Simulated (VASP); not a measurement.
# YPt3 (Pm-3m) in VASP: further runs, part 3 of 3

VASP 6.6.1. The steps go on from the part before.

## Step 5: Single point, r2SCAN

This run uses another cell than the first one, of 16.93 Å³/atom.

The input, POSCAR:

```
YPt3
1.0
    4.0761000000      0.0000000000      0.0000000000
    0.0000000000      4.0761000000      0.0000000000
    0.0000000000      0.0000000000      4.0761000000
Y Pt
1 3
Direct
    0.0000000000      0.0000000000      0.0000000000
    0.0000000000      0.5000000000      0.5000000000
    0.5000000000      0.0000000000      0.5000000000
    0.5000000000      0.5000000000      0.0000000000
```

The input, INCAR.step1:

```
ALGO = Normal ; EDIFF = 1E-4
ENCUT = 520 ; GGA = PE
ISMEAR = 0 ; LASPH = T
LCHARG = F ; LREAL = F
LWAVE = T ; NBANDS = 28
NELM = 80 ; PREC = Accurate
SIGMA = 0.1
```

The input, INCAR.step2:

```
ALGO = Normal ; EDIFF = 1E-6
ENCUT = 520 ; ISIF = 2
ISMEAR = 0 ; ISTART = 1
LASPH = T ; LCHARG = T
LELF = T ; LMIXTAU = T
LREAL = F ; LVHAR = T
LWAVE = F ; METAGGA = R2SCAN
NBANDS = 28 ; NELM = 80
PREC = Accurate ; SIGMA = 0.1
```

The input, KPOINTS:

```
k-points
0
Gamma
  10 10 10
```

Potentials or basis: VASP PAW PBE potentials, release 64 (Y_sv, Pt).

Started as:

```bash
$ cat potpaw_PBE.64/Y_sv/POTCAR potpaw_PBE.64/Pt/POTCAR > POTCAR
$ cp INCAR.step1 INCAR
$ mpirun -np 1 vasp_std > vasp.out
$ cp INCAR.step2 INCAR
$ mpirun -np 1 vasp_std > vasp.out
```

OUTCAR:

```text
EDIFF = 1E-6
   ENCUT = 520
   ISIF = 2
   ISMEAR = 0
   ISTART = 1
   LASPH = T
   LREAL = F
   METAGGA = R2SCAN
   NELM = 80
   PREC = Accurate

 ion  position               nearest neighbor table
   1  0.000  0.000  0.000-   2 2.88   3 2.88   4 2.88   2 2.88   3 2.88   2 2.88   4 2.88   2 2.88
                             3 2.88   4 2.88   3 2.88   4 2.88
   2  0.000  0.500  0.500-   1 2.88   3 2.88   4 2.88   1 2.88   4 2.88   1 2.88   3 2.88   1 2.88
                             3 2.88   4 2.88   4 2.88   3 2.88
   3  0.500  0.000  0.500-   1 2.88   2 2.88   4 2.88   1 2.88   4 2.88   2 2.88   4 2.88   4 2.88
                             1 2.88   2 2.88   1 2.88   2 2.88
   4  0.500  0.500  0.000-   1 2.88   2 2.88   3 2.88   2 2.88   3 2.88   1 2.88   3 2.88   3 2.88
                             1 2.88   2 2.88   2 2.88   1 2.88

  LATTYP: Found a simple cubic cell.
 ALAT       =     4.0761000000

  Lattice vectors:

 A1 = (   4.0761000000,   0.0000000000,   0.0000000000)
 A2 = (   0.0000000000,   4.0761000000,   0.0000000000)
 A3 = (   0.0000000000,   0.0000000000,   4.0761000000)

Analysis of symmetry for initial positions (statically):
=====================================================================
 Subroutine PRICEL returns:
[... 178 lines left out ...]
 cond. band min:       8.5745184359   @ k =   0.5000   0.1000   0.1000
 fundamental gap:      0.0192756795
 Fermi energy:         8.5744608373

 k-point     1 :       0.0000    0.0000    0.0000
  band No.  band energies     occupation
      1     -34.3288      2.00000
      2     -13.7617      2.00000
      3     -13.7617      2.00000
      4     -13.7617      2.00000
      5      -0.0680      2.00000
      6       2.5821      2.00000
[... 733 lines left out ...]
     27      15.9019      0.00000
     28      16.5658      0.00000

 [... further k-points ...]

------------------------ aborting loop because EDIFF is reached ----------------------------------------

  FORCE on cell =-STRESS in cart. coord.  units (eV):
  Direction    XX          YY          ZZ          XY          YZ          ZX
  --------------------------------------------------------------------------------------
  -------------------------------------------------------------------------------------
  Total        1.3334914      1.3334914      1.3334914     -0.0000000      0.0000000     -0.0000000
  in kB       31.5475984     31.5475984     31.5475984     -0.0000000      0.0000000     -0.0000000
  external PRESSURE =      31.5475984 kB  Pullay stress =       0.0000000 kB

 VOLUME and BASIS-vectors are now :
 -----------------------------------------------------------------------------
  energy-cutoff  :      520.00
  volume of cell :       67.72
      direct lattice vectors                 reciprocal lattice vectors
     4.076100000  0.000000000  0.000000000     0.245332548  0.000000000  0.000000000
     0.000000000  4.076100000  0.000000000     0.000000000  0.245332548  0.000000000
     0.000000000  0.000000000  4.076100000     0.000000000  0.000000000  0.245332548

 POSITION                                       TOTAL-FORCE (eV/Angst)
 -----------------------------------------------------------------------------------
      0.00000      0.00000      0.00000         0.000000      0.000000      0.000000
      0.00000      2.03805      2.03805         0.000000      0.000000      0.000000
      2.03805      0.00000      2.03805         0.000000      0.000000      0.000000
      2.03805      2.03805      0.00000         0.000000      0.000000      0.000000
 -----------------------------------------------------------------------------------
    total drift:                                0.000000      0.000000     -0.000000

  FREE ENERGIE OF THE ION-ELECTRON SYSTEM (eV)
  ---------------------------------------------------
  free  energy   TOTEN  =      -179.0572772709 eV

  energy  without entropy=     -179.0425106776  energy(sigma->0) =     -179.04989397
```

OSZICAR.step1:

```text
N       E                     dE             d eps       ncg     rms          rms(c)
DAV:   1     0.239893190460E+03    0.23989E+03   -0.21054E+04  3136   0.143E+03
DAV:   2    -0.191202331582E+02   -0.25901E+03   -0.24799E+03  3464   0.326E+02
DAV:   3    -0.298613700689E+02   -0.10741E+02   -0.10510E+02  4080   0.551E+01
DAV:   4    -0.301248222455E+02   -0.26345E+00   -0.26254E+00  3872   0.775E+00
DAV:   5    -0.301307903302E+02   -0.59681E-02   -0.59676E-02  3692   0.108E+00    0.515E+01
DAV:   6    -0.288771183340E+02    0.12537E+01   -0.56641E+00  3664   0.128E+01    0.225E+01
DAV:   7    -0.287107339958E+02    0.16638E+00   -0.89509E-01  3492   0.491E+00    0.134E+01
DAV:   8    -0.286616273454E+02    0.49107E-01   -0.31563E-01  3688   0.337E+00    0.175E+00
DAV:   9    -0.286580557953E+02    0.35716E-02   -0.24872E-02  3400   0.103E+00    0.822E-01
DAV:  10    -0.286575937387E+02    0.46206E-03   -0.15466E-03  3808   0.216E-01    0.190E-01
DAV:  11    -0.286576268097E+02   -0.33071E-04   -0.29042E-04  2968   0.962E-02
   1 F= -.28657627E+02 E0= -.28649949E+02  d E =-.153565E-01
```

Wall time 5.6 min (1 thread of Oxide Virtual Turin-like, shared host); peak memory 0.22 GiB.

Results:

```
Free energy            : -179.0573 eV
Pressure               : 3.2 GPa
Band gap on the k mesh : zero (an odd number of electrons rules out a gap without spin polarisation)
```

Levels at points of the mesh, in eV from the Fermi level:
| k point | band 18 | band 19 | band 20 | band 21 | band 22 | band 23 |
| --- | --- | --- | --- | --- | --- | --- |
| (0.00, 0.00, 0.00) | 0.40 | 0.40 | 0.40 | 2.96 | 2.96 | 2.96 |
| (0.50, 0.00, 0.00) | -1.93 | -1.93 | -0.89 | 0.40 | 2.45 | 2.45 |
| (0.50, 0.50, 0.00) | -2.31 | -1.81 | -1.53 | -0.96 | 1.91 | 1.91 |
| (0.50, 0.50, 0.50) | -0.04 | -0.04 | -0.04 | 1.38 | 1.38 | 1.38 |

Caveat: the cell stands under pressure; the PAW data sets were made with another functional, which shifts forces and pressure a little; spin-orbit coupling is left out, which moves the levels of the heavy elements.

## Step 6: Single point, r2SCAN (18.21 Å³/atom)

This run uses another cell than the first one, of 18.21 Å³/atom.

The input, POSCAR:

```
YPt3
1.0
    4.1762525042      0.0000000000      0.0000000000
    0.0000000000      4.1762525042      0.0000000000
    0.0000000000      0.0000000000      4.1762525042
Y Pt
1 3
Direct
    0.0000000000      0.0000000000      0.0000000000
    0.0000000000      0.5000000000      0.5000000000
    0.5000000000      0.0000000000      0.5000000000
    0.5000000000      0.5000000000      0.0000000000
```

The input, INCAR.step1:

```
SYSTEM = YPt3
PREC = Accurate
ENCUT = 520
ISMEAR = 0
SIGMA = 0.1
LREAL = .False.
LASPH = .True.
NELM = 100
NBANDS = 28
GGA = PE
ALGO = Normal
EDIFF = 1E-4
LWAVE = .True.
LCHARG = .False.
```

The input, INCAR.step2:

```
SYSTEM = YPt3
PREC = Accurate
ENCUT = 520
EDIFF = 1E-6
ISMEAR = 0
SIGMA = 0.1
LREAL = .False.
LASPH = .True.
NELM = 100
ALGO = Normal
ISIF = 2
LWAVE = .False.
LCHARG = .True.
METAGGA = R2SCAN
LMIXTAU = .True.
LELF = .True.
LVHAR = .True.
NBANDS = 28
ISTART = 1
```

The input, KPOINTS:

```
Automatic mesh
0
Gamma
  10 10 10
  0 0 0
```

Potentials or basis: VASP PAW PBE potentials, release 64 (Y_sv, Pt).

Started as:

```bash
$ cat potpaw_PBE.64/Y_sv/POTCAR potpaw_PBE.64/Pt/POTCAR > POTCAR
$ cp INCAR.step1 INCAR
$ mpirun -np 1 vasp_std > vasp.out
$ cp INCAR.step2 INCAR
$ mpirun -np 1 vasp_std > vasp.out
```

It took 7.9 min on 1 thread of Oxide Virtual Turin-like, shared host; peak memory 0.24 GiB.

It converged, with:

```yaml
Free_energy: -178.9498 eV
Pressure: -9.1 GPa
Band_gap_on_the_k_mesh: zero (an odd number of electrons rules out a gap without spin polarisation)
```

Levels at points of the mesh, in eV from the Fermi level:
```csv
k point,band 17,band 18,band 19,band 20,band 21,band 22,band 23,band 24,band 25,band 26
"(0.00, 0.00, 0.00)",-0.17,0.32,0.32,0.32,2.87,2.87,2.87,3.93,3.93,6.53
"(0.50, 0.00, 0.00)",-1.85,-1.76,-1.76,-0.83,0.33,2.40,2.40,3.50,4.53,5.69
"(0.50, 0.50, 0.00)",-2.08,-2.08,-1.65,-1.37,-0.78,1.67,1.67,3.36,3.36,4.69
"(0.50, 0.50, 0.50)",-0.07,-0.07,-0.07,0.15,1.29,1.29,1.29,2.58,2.58,2.58
```

Caveat: the cell stands under tension; the PAW data sets were made with another functional, which shifts forces and pressure a little; spin-orbit coupling is left out, which moves the levels of the heavy elements.

## Step 7: Single point, r2SCAN (18.90 Å³/atom)

This run uses another cell than the first one, of 18.90 Å³/atom.

The input, POSCAR:

```
YPt3
1.0
    4.2281367225      0.0000000000      0.0000000000
    0.0000000000      4.2281367225      0.0000000000
    0.0000000000      0.0000000000      4.2281367225
Y Pt
1 3
Direct
    0.0000000000      0.0000000000      0.0000000000
    0.0000000000      0.5000000000      0.5000000000
    0.5000000000      0.0000000000      0.5000000000
    0.5000000000      0.5000000000      0.0000000000
```

The input, INCAR.step1:

```
SYSTEM = YPt3
PREC     = Accurate       ! precision mode
ENCUT    = 520            ! plane-wave cutoff, eV
ISMEAR   = 0              ! smearing method
SIGMA    = 0.1            ! smearing width, eV
LREAL    = .FALSE.        ! projectors in reciprocal space
LASPH    = .TRUE.         ! aspherical terms in the spheres
NELM     = 60             ! most SCF steps
NBANDS   = 28             ! bands
GGA      = PE             ! functional
ALGO     = Normal         ! electronic algorithm
EDIFF    = 1E-4           ! SCF threshold, eV
LWAVE    = .TRUE.         ! write WAVECAR
LCHARG   = .FALSE.        ! write CHGCAR
```

The input, INCAR.step2:

```
SYSTEM = YPt3
PREC     = Accurate       ! precision mode
ENCUT    = 520            ! plane-wave cutoff, eV
EDIFF    = 1E-6           ! SCF threshold, eV
ISMEAR   = 0              ! smearing method
SIGMA    = 0.1            ! smearing width, eV
LREAL    = .FALSE.        ! projectors in reciprocal space
LASPH    = .TRUE.         ! aspherical terms in the spheres
NELM     = 60             ! most SCF steps
ALGO     = Normal         ! electronic algorithm
ISIF     = 2              ! what is computed and relaxed
LWAVE    = .FALSE.        ! write WAVECAR
LCHARG   = .FALSE.        ! write CHGCAR
METAGGA  = R2SCAN         ! meta-GGA
LMIXTAU  = .TRUE.       
NBANDS   = 28             ! bands
ISTART   = 1
```

The input, KPOINTS:

```
regular mesh
0
G
  10 10 10
  0 0 0
```

Started as:

```bash
$ cat potpaw_PBE.64/Y_sv/POTCAR potpaw_PBE.64/Pt/POTCAR > POTCAR
$ cp INCAR.step1 INCAR
$ mpirun -np 1 vasp_std > vasp.out
$ cp INCAR.step2 INCAR
$ mpirun -np 1 vasp_std > vasp.out
```

It took 8.2 min on 1 thread of Oxide Virtual Turin-like, shared host; peak memory 0.24 GiB.

It converged, with:

* Free energy: -178.7534 eV
* Pressure: -13.7 GPa
* Band gap on the k mesh: zero (an odd number of electrons rules out a gap without spin polarisation)

Levels at points of the mesh, in eV from the Fermi level:
| k point | band 16 | band 17 | band 18 | band 19 | band 20 | band 21 | band 22 | band 23 | band 24 | band 25 |
| --- | --- | --- | --- | --- | --- | --- | --- | --- | --- | --- |
| (0.00, 0.00, 0.00) | -0.98 | -0.18 | 0.29 | 0.29 | 0.29 | 2.83 | 2.83 | 2.83 | 3.77 | 3.77 |
| (0.50, 0.00, 0.00) | -1.86 | -1.76 | -1.67 | -1.67 | -0.80 | 0.29 | 2.38 | 2.38 | 3.41 | 4.42 |
| (0.50, 0.50, 0.00) | -2.08 | -1.97 | -1.97 | -1.57 | -1.30 | -0.70 | 1.56 | 1.56 | 3.29 | 3.29 |
| (0.50, 0.50, 0.50) | -1.93 | -0.08 | -0.08 | -0.08 | 0.28 | 1.26 | 1.26 | 1.26 | 2.45 | 2.45 |

Caveat: the cell stands under tension; the PAW data sets were made with another functional, which shifts forces and pressure a little; spin-orbit coupling is left out, which moves the levels of the heavy elements.

## Step 8: Summary

```csv
cell,gap on the mesh (eV),pressure (GPa)
"a = 3.925 Å, 4 atoms",none,33.4
"a = 3.969 Å, 4 atoms",none,22.7
"a = 4.012 Å, 4 atoms",none,13.9
"a = 4.076 Å, 4 atoms",none,3.2
"a = 4.176 Å, 4 atoms",none,-9.1
"a = 4.228 Å, 4 atoms",none,-13.7
```

Alike in all rows: task single point; level r2SCAN; potentials or basis VASP PAW PBE potentials, release 64 (Y_sv, Pt); no spin polarisation; k mesh 10 × 10 × 10; cutoff (eV) 520; smearing gaussian 0.1 eV.

Caveats: the PAW data sets were made with another functional, which shifts forces and pressure a little; spin-orbit coupling is left out, which moves the levels of the heavy elements; the cell stands under pressure (at least some runs); the cell stands under tension (at least some runs).

Total energies depend on the potentials used, so only differences within one code and one set of settings carry meaning.

The gap in the log of VASP goes by the Fermi energy; the results here count the filled bands.